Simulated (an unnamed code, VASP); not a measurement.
## C (Diamond) in two plane-wave programs

Wanted: the spread between two codes on one cell, functional and k mesh. The cell is taken from a series of runs on this material, whose earlier steps may have relaxed, scaled, displaced or heated it; both programs get it as it stands.

Program: the unnamed code. Level of theory: plane waves, with VASP 6.6.1 beside it; LDA. Results are calculated unless marked as measured.

**1. The starting structure**

It takes space group Fd-3m (No. 227, cubic). Conventional cell: a = 3.531 Å, b = 3.531 Å, c = 3.531 Å, α = 90.00°, β = 90.00°, γ = 90.00°. Nearest to C lie 4 C at 1.53 Å.

**2. The unnamed code: zone-centre phonons, LDA**

The unnamed code runs on its PAW soft_1 files.

Second derivatives magnify differences that forces hide, and they need a tight electronic threshold.

input.yaml reads:

```yaml
crystal:
  lattice:
    - [0.0, 1.7657332855, 1.7657332855]
    - [1.7657332855, 0.0, 1.7657332855]
    - [1.7657332855, 1.7657332855, 0.0]
  atoms:
    - { symbol: C, position: [0.5, 0.5, 0.5] }
    - { symbol: C, position: [0.75, 0.75, 0.75] }
kpoints:
  mp_grid: { grid: [12, 12, 12] }
hamiltonian:
  xc: lda
  pseudopotentials: { kind: paw, paw: { folder: soft_1 }, xc_functional: pbe }
scf:
  occupations: { method: fixed }
output:
  eigenvalues: true
phonons:
  method: dfpt
  dielectric: true
  rigid_motions: translations
  raman: true
```

The run is started by

```
$ dft run input.yaml --threads 4 --pin off --max-ram 10240MiB --backend cpu --events-out ev --progress --plain --runs-dir out
```

Numbers of over 12 decimals in the logs are rounded to 6 here.

Log:

```text
Engine: dft, x86_64-unknown-linux-gnu
Pseudopotentials: kind: paw
Pseudopotential: C, paw, valence charge 4, recommended cutoff 420 eV (normal), soft_1/C.paw
Functional definition: SPW92
  exchange = slater_x
  correlation = pw_c
Crystal: 2 atoms, lattice volume = 11.010 Å³
Basis set: ecut = 420 eV, 181 PW (Γ), exchange–correlation on 40×40×40 points (8 copies of the dense FFT grid, shifted against one another)
Bands: 8, of which v1, the nominal top of the filled ones, is band 4 counted from 1 (3 counted from 0)
Symmetry: 48 space group operations
k-points: 280 of 1728 (irreducible under 4 space group operations, time reversal used)
Non-local potential: C, projectors of the file, l = 0: 2, l = 1: 2, l = 2: 1
PAW form: soft (Blöchl's): semilocal exchange-correlation on the pseudo side does not see the compensation charge
PAW frozen core: C, regenerated for the run's functional, and the local potential with it (the file was generated under x = pbe(κ = 0.804, μ = 0.219515), c = pbe(β = 0.066725))
PAW one-centre angular grid: C, 110 points (default); XC on 64 Gauss nodes
Initial density: superposition of atomic densities (chi_scale 0.1, normalization cell)
Initial wavefunctions: pseudopotential atomic-orbital guess
Functional: x = slater, c = lda
SCF iter   1: F=—  HF=-486.720076 eV  |F-HF|=—  |Δ(HF+E_count)|=         —  Δρ=1.47e-1  dr2=1.69e0  ethr=3.10e-3  ⟨swp⟩=3.9  Hψ=12868  notcnv=0  defer=483
preconditioner: auto → none  [insulator: Δε(μ)=5.020 eV  Ē_g=19.988 eV  n_scr=0 (ndim 8)  ℏωp=31.7 eV  f_vac=0.000  ε∞_Penn≈3.5]
SCF iter   2: F=—  HF=-486.068485 eV  |F-HF|=—  |Δ(HF+E_count)|=   6.52e-1  Δρ=5.56e-2  dr2=2.13e-1  ethr=3.10e-3  ⟨swp⟩=2.6  Hψ=6046  notcnv=0  defer=454
SCF iter   3: F=—  HF=-485.990420 eV  |F-HF|=—  |Δ(HF+E_count)|=   7.81e-2  Δρ=5.74e-3  dr2=1.07e-3  ethr=2.66e-3  ⟨swp⟩=2.8  Hψ=3950  notcnv=0  defer=510
SCF iter   4: F=—  HF=-485.990473 eV  |F-HF|=—  |Δ(HF+E_count)|=   5.29e-5  Δρ=1.08e-4  dr2=3.82e-7  ethr=1.34e-5  ⟨swp⟩=2.7  Hψ=3306  notcnv=0  defer=555
SCF iter   5: F=—  HF=-485.990477 eV  |F-HF|=—  |Δ(HF+E_count)|=   3.30e-6  Δρ=3.76e-5  dr2=3.48e-8  ethr=4.77e-9  ⟨swp⟩=2.1  Hψ=3145  notcnv=0  defer=155
SCF iter   6: F=—  HF=-485.990477 eV  |F-HF|=—  |Δ(HF+E_count)|=  8.47e-10  Δρ=5.56e-6  dr2=9.58e-10  ethr=4.35e-10  ⟨swp⟩=1.2  Hψ=2317  notcnv=0  defer=155
SCF iter   7: F=-485.990477 eV  HF=-485.990477 eV  |F-HF|=3.37e-11  |Δ(HF+E_count)|=  3.28e-10  Δρ=1.67e-6  dr2=8.37e-11  ethr=1.25e-12  ⟨swp⟩=7.0  Hψ=11704  notcnv=0
SCF 1 converged in 7 iterations: F = -485.990477 eV  dr2 = 8.37e-11
  greatest PAW one-centre occupation: 0.643 electrons in one spin orbital (limit 2), on the C atom at site 1 (counted from 0), in its partial waves of l = 0
NSCF: frozen V_eff on 1 k-points
DFPT response loops at Γ: preconditioner auto → none (the input reference at scf.mixing.eps_inf says where Resta's filter doesn't serve); β = 0.50; Broyden in place of MSR1
── the response to a field inside a basis, on 14×14×14 k-points: an SCF that follows is theirs, and a resumed run solves both again ──
Bands: 5, of which v1, the nominal top of the filled ones, is band 4 counted from 1 (3 counted from 0)
k-points: 280
Initial density: handed on by an earlier stage of this run
Initial wavefunctions: pseudopotential atomic-orbital guess (no wavefunctions were taken with the density)
Eigensolver: Dense (280 Hₖ)
SCF iter   1: F=—  HF=-485.993577 eV  |F-HF|=—  |Δ(HF+E_count)|=         —  Δρ=5.68e-4  dr2=4.36e-6  ethr=1.00e-1
preconditioner: auto → none  [insulator: Δε(μ)=4.298 eV  Ē_g=16.162 eV  n_scr=0 (ndim 8)  ℏωp=31.7 eV  f_vac=0.000  ε∞_Penn≈4.8]
SCF iter   2: F=—  HF=-485.993579 eV  |F-HF|=—  |Δ(HF+E_count)|=   1.88e-6  Δρ=2.82e-4  dr2=1.02e-6  ethr=5.44e-8
SCF iter   3: F=—  HF=-485.993580 eV  |F-HF|=—  |Δ(HF+E_count)|=   7.78e-7  Δρ=1.03e-5  dr2=1.57e-9  ethr=1.27e-8
SCF iter   4: F=-485.993580 eV  HF=-485.993580 eV  |F-HF|=1.93e-12  |Δ(HF+E_count)|=   1.34e-9  Δρ=7.05e-7  dr2=1.59e-11  ethr=1.97e-11
SCF 1 converged in 4 iterations: F = -485.993580 eV  dr2 = 1.59e-11
  greatest PAW one-centre occupation: 0.644 electrons in one spin orbital (limit 2), on the C atom at site 1 (counted from 0), in its partial waves of l = 0
DFPT response loops at Γ: mixed as the last ones told, above
DFPT response loops at Γ: mixed as the last ones told, above
SCF converged after 7 iterations
Free energy (F): -485.990477 eV
Harris-Foulkes:  -485.990477 eV  (|F-HF|=3.37e-11)
Internal energy: -485.990477 eV  (E = F + TS)
E sigma→0 (E₀):  -485.990477 eV
Fermi energy:    13.638635 eV
--- Per-component energies (eV) ---
  E_band       = 36.334556
  E_kinetic    = 181.636301
  E_local      = -109.826721  (includes V_loc(G=0)·N_el)
  E_nonlocal   = 48.022932
  E_hartree    = 25.831150
  E_xc         = -95.202619
  E_vxc        = -117.918532  (∫ρ·V_xc dr)
  E_paw        = -185.140309  (= ΣΔE_a)
  E_vpaw       = -17.241776  (= ΣTr[D̂ρ^β])
  E_aug_tail   = 0.000038  (compensation charges beyond the density's cutoff)
  E_ewald      = -351.436914
  E_core_change = 0.125665  (= ΣΔE_core)
  E_smearing   = -0.000000  (= −TS)
  E_closure    = 0.000000  (closes the sum)
  Σ components = -485.990477   (vs F -485.990477, Δ=0.00e0)
--- Band table (eV; the first three rows and the last of 280) ---
  k-point 0: bands = ["-8.1014", "13.6386", "13.6386", "13.6386", "19.2618", "19.2618", "19.2618", "27.7962"]
  k-point 1: bands = ["-7.9055", "12.3939", "13.3046", "13.3046", "19.6947", "19.6947", "20.0122", "27.9059"]
  k-point 2: bands = ["-7.3194", "9.8313", "12.5820", "12.5820", "20.6324", "20.6324", "21.2005", "28.2184"]
  k-point 279: bands = ["1.6858", "1.6858", "5.0124", "5.0124", "24.2174", "24.2174", "26.3299", "26.3299"]
--- Phonons (Γ-DFPT): 1 representative perturbation + reference, on 280 of 1728 k-points (Σ response iterations 3) ---
  k mesh reduced under 4 symmetry operations, with k and −k counted as one. Each operation leaves every solved perturbation unchanged. A smaller set is not considered because the run solves the response to a homogeneous field
  ASR residual: 5.995e-4 → 0.000e0 eV/Å²; symmetrization residual: 1.208e-13 eV/Å²
  ASR residual per site (eV/Å²): 6.00e-4 6.00e-4
  Γ frequencies (cm⁻¹): 0.00 0.00 0.00 1322.60 1322.60 1322.60
  ε∞ (high-frequency dielectric tensor):
        5.763901    -0.000000     0.000000
       -0.000000     5.763901     0.000000
        0.000000     0.000000     5.763901
  ε⁰ (static dielectric tensor: ions relaxed, cell fixed):
        5.763901    -0.000000     0.000000
       -0.000000     5.763901     0.000000
        0.000000     0.000000     5.763901
  ε⁰ − ε∞ (ionic part):
        0.000000    -0.000000     0.000000
       -0.000000     0.000000     0.000000
        0.000000     0.000000     0.000000
  softest optical mode at Γ: 1322.60 cm⁻¹; the repairs (sum rule, projections) moved no ω² at Γ by more than (3.68 cm⁻¹)²
  Born effective charges Z* (e; rows j = field, columns β = displacement):
    site 0:
         0.00000    0.00000   -0.00000
        -0.00000   -0.00000   -0.00000
         0.00000   -0.00000   -0.00000
    site 1:
        -0.00000   -0.00000    0.00000
         0.00000    0.00000    0.00000
        -0.00000    0.00000    0.00000
  Z* charge neutrality: 1.802e-4 e pre-enforcement
  solved inside a basis spanned on kpoints, on 14×14×14 k-points transformed towards the longest dipole: ε∞ is read to err by 1.5e-2, Z* by 4.1e-3 e (field_mesh: kpoints solves on kpoints)
  Raman tensors (in the event stream and the table raman_tensors.tsv): an entry may err by 4.8e-4 Å², one of the second-order susceptibility by 2.2e-20 pm/V (basis, points and sum rule); their sum over the sites missed zero by 8.882e-16 Å² ahead of its enforcement
  optical modes at Γ without the LO–TO term, one row a degenerate level:
      ω (cm⁻¹)  modes    IR ((D/Å)²/amu)  static Raman (Å⁴/amu)  depolarisation
       1322.60      3             0.0000               209.7901           0.750
  optical modes at Γ + LO–TO along q̂ = [1.0000, 0.0000, 0.0000]:
      ω (cm⁻¹)  modes    IR ((D/Å)²/amu)  static Raman (Å⁴/amu)  depolarisation
       1322.60      3             0.0000               209.7901           0.750
  optical modes at Γ + LO–TO along q̂ = [0.0000, 1.0000, 0.0000]:
      ω (cm⁻¹)  modes    IR ((D/Å)²/amu)  static Raman (Å⁴/amu)  depolarisation
       1322.60      3             0.0000               209.7901           0.750
  optical modes at Γ + LO–TO along q̂ = [0.0000, 0.0000, 1.0000]:
      ω (cm⁻¹)  modes    IR ((D/Å)²/amu)  static Raman (Å⁴/amu)  depolarisation
       1322.60      3             0.0000               209.7901           0.750
```

The job ended after 21 s (4 threads of AMD EPYC 7B13 (Zen 3), shared host; peak memory 0.77 GiB).

(Part 1 of 2 ends here.)

[Lines on the potential files, build, host, timing and source positions are cut from VASP's logs without a mark.]

[Logs are printed without paths, hosts, clocks, repeated set-up lines and the standing remarks that a program may print on its own settings, such as how far it seeks lower states.]

[Hosts, paths, dates, database ids (printed as entryN), source tags and the programs' standing remarks are cut or masked in the printed files.]

[VASP runs that did not converge can be left out without a line of their own.]
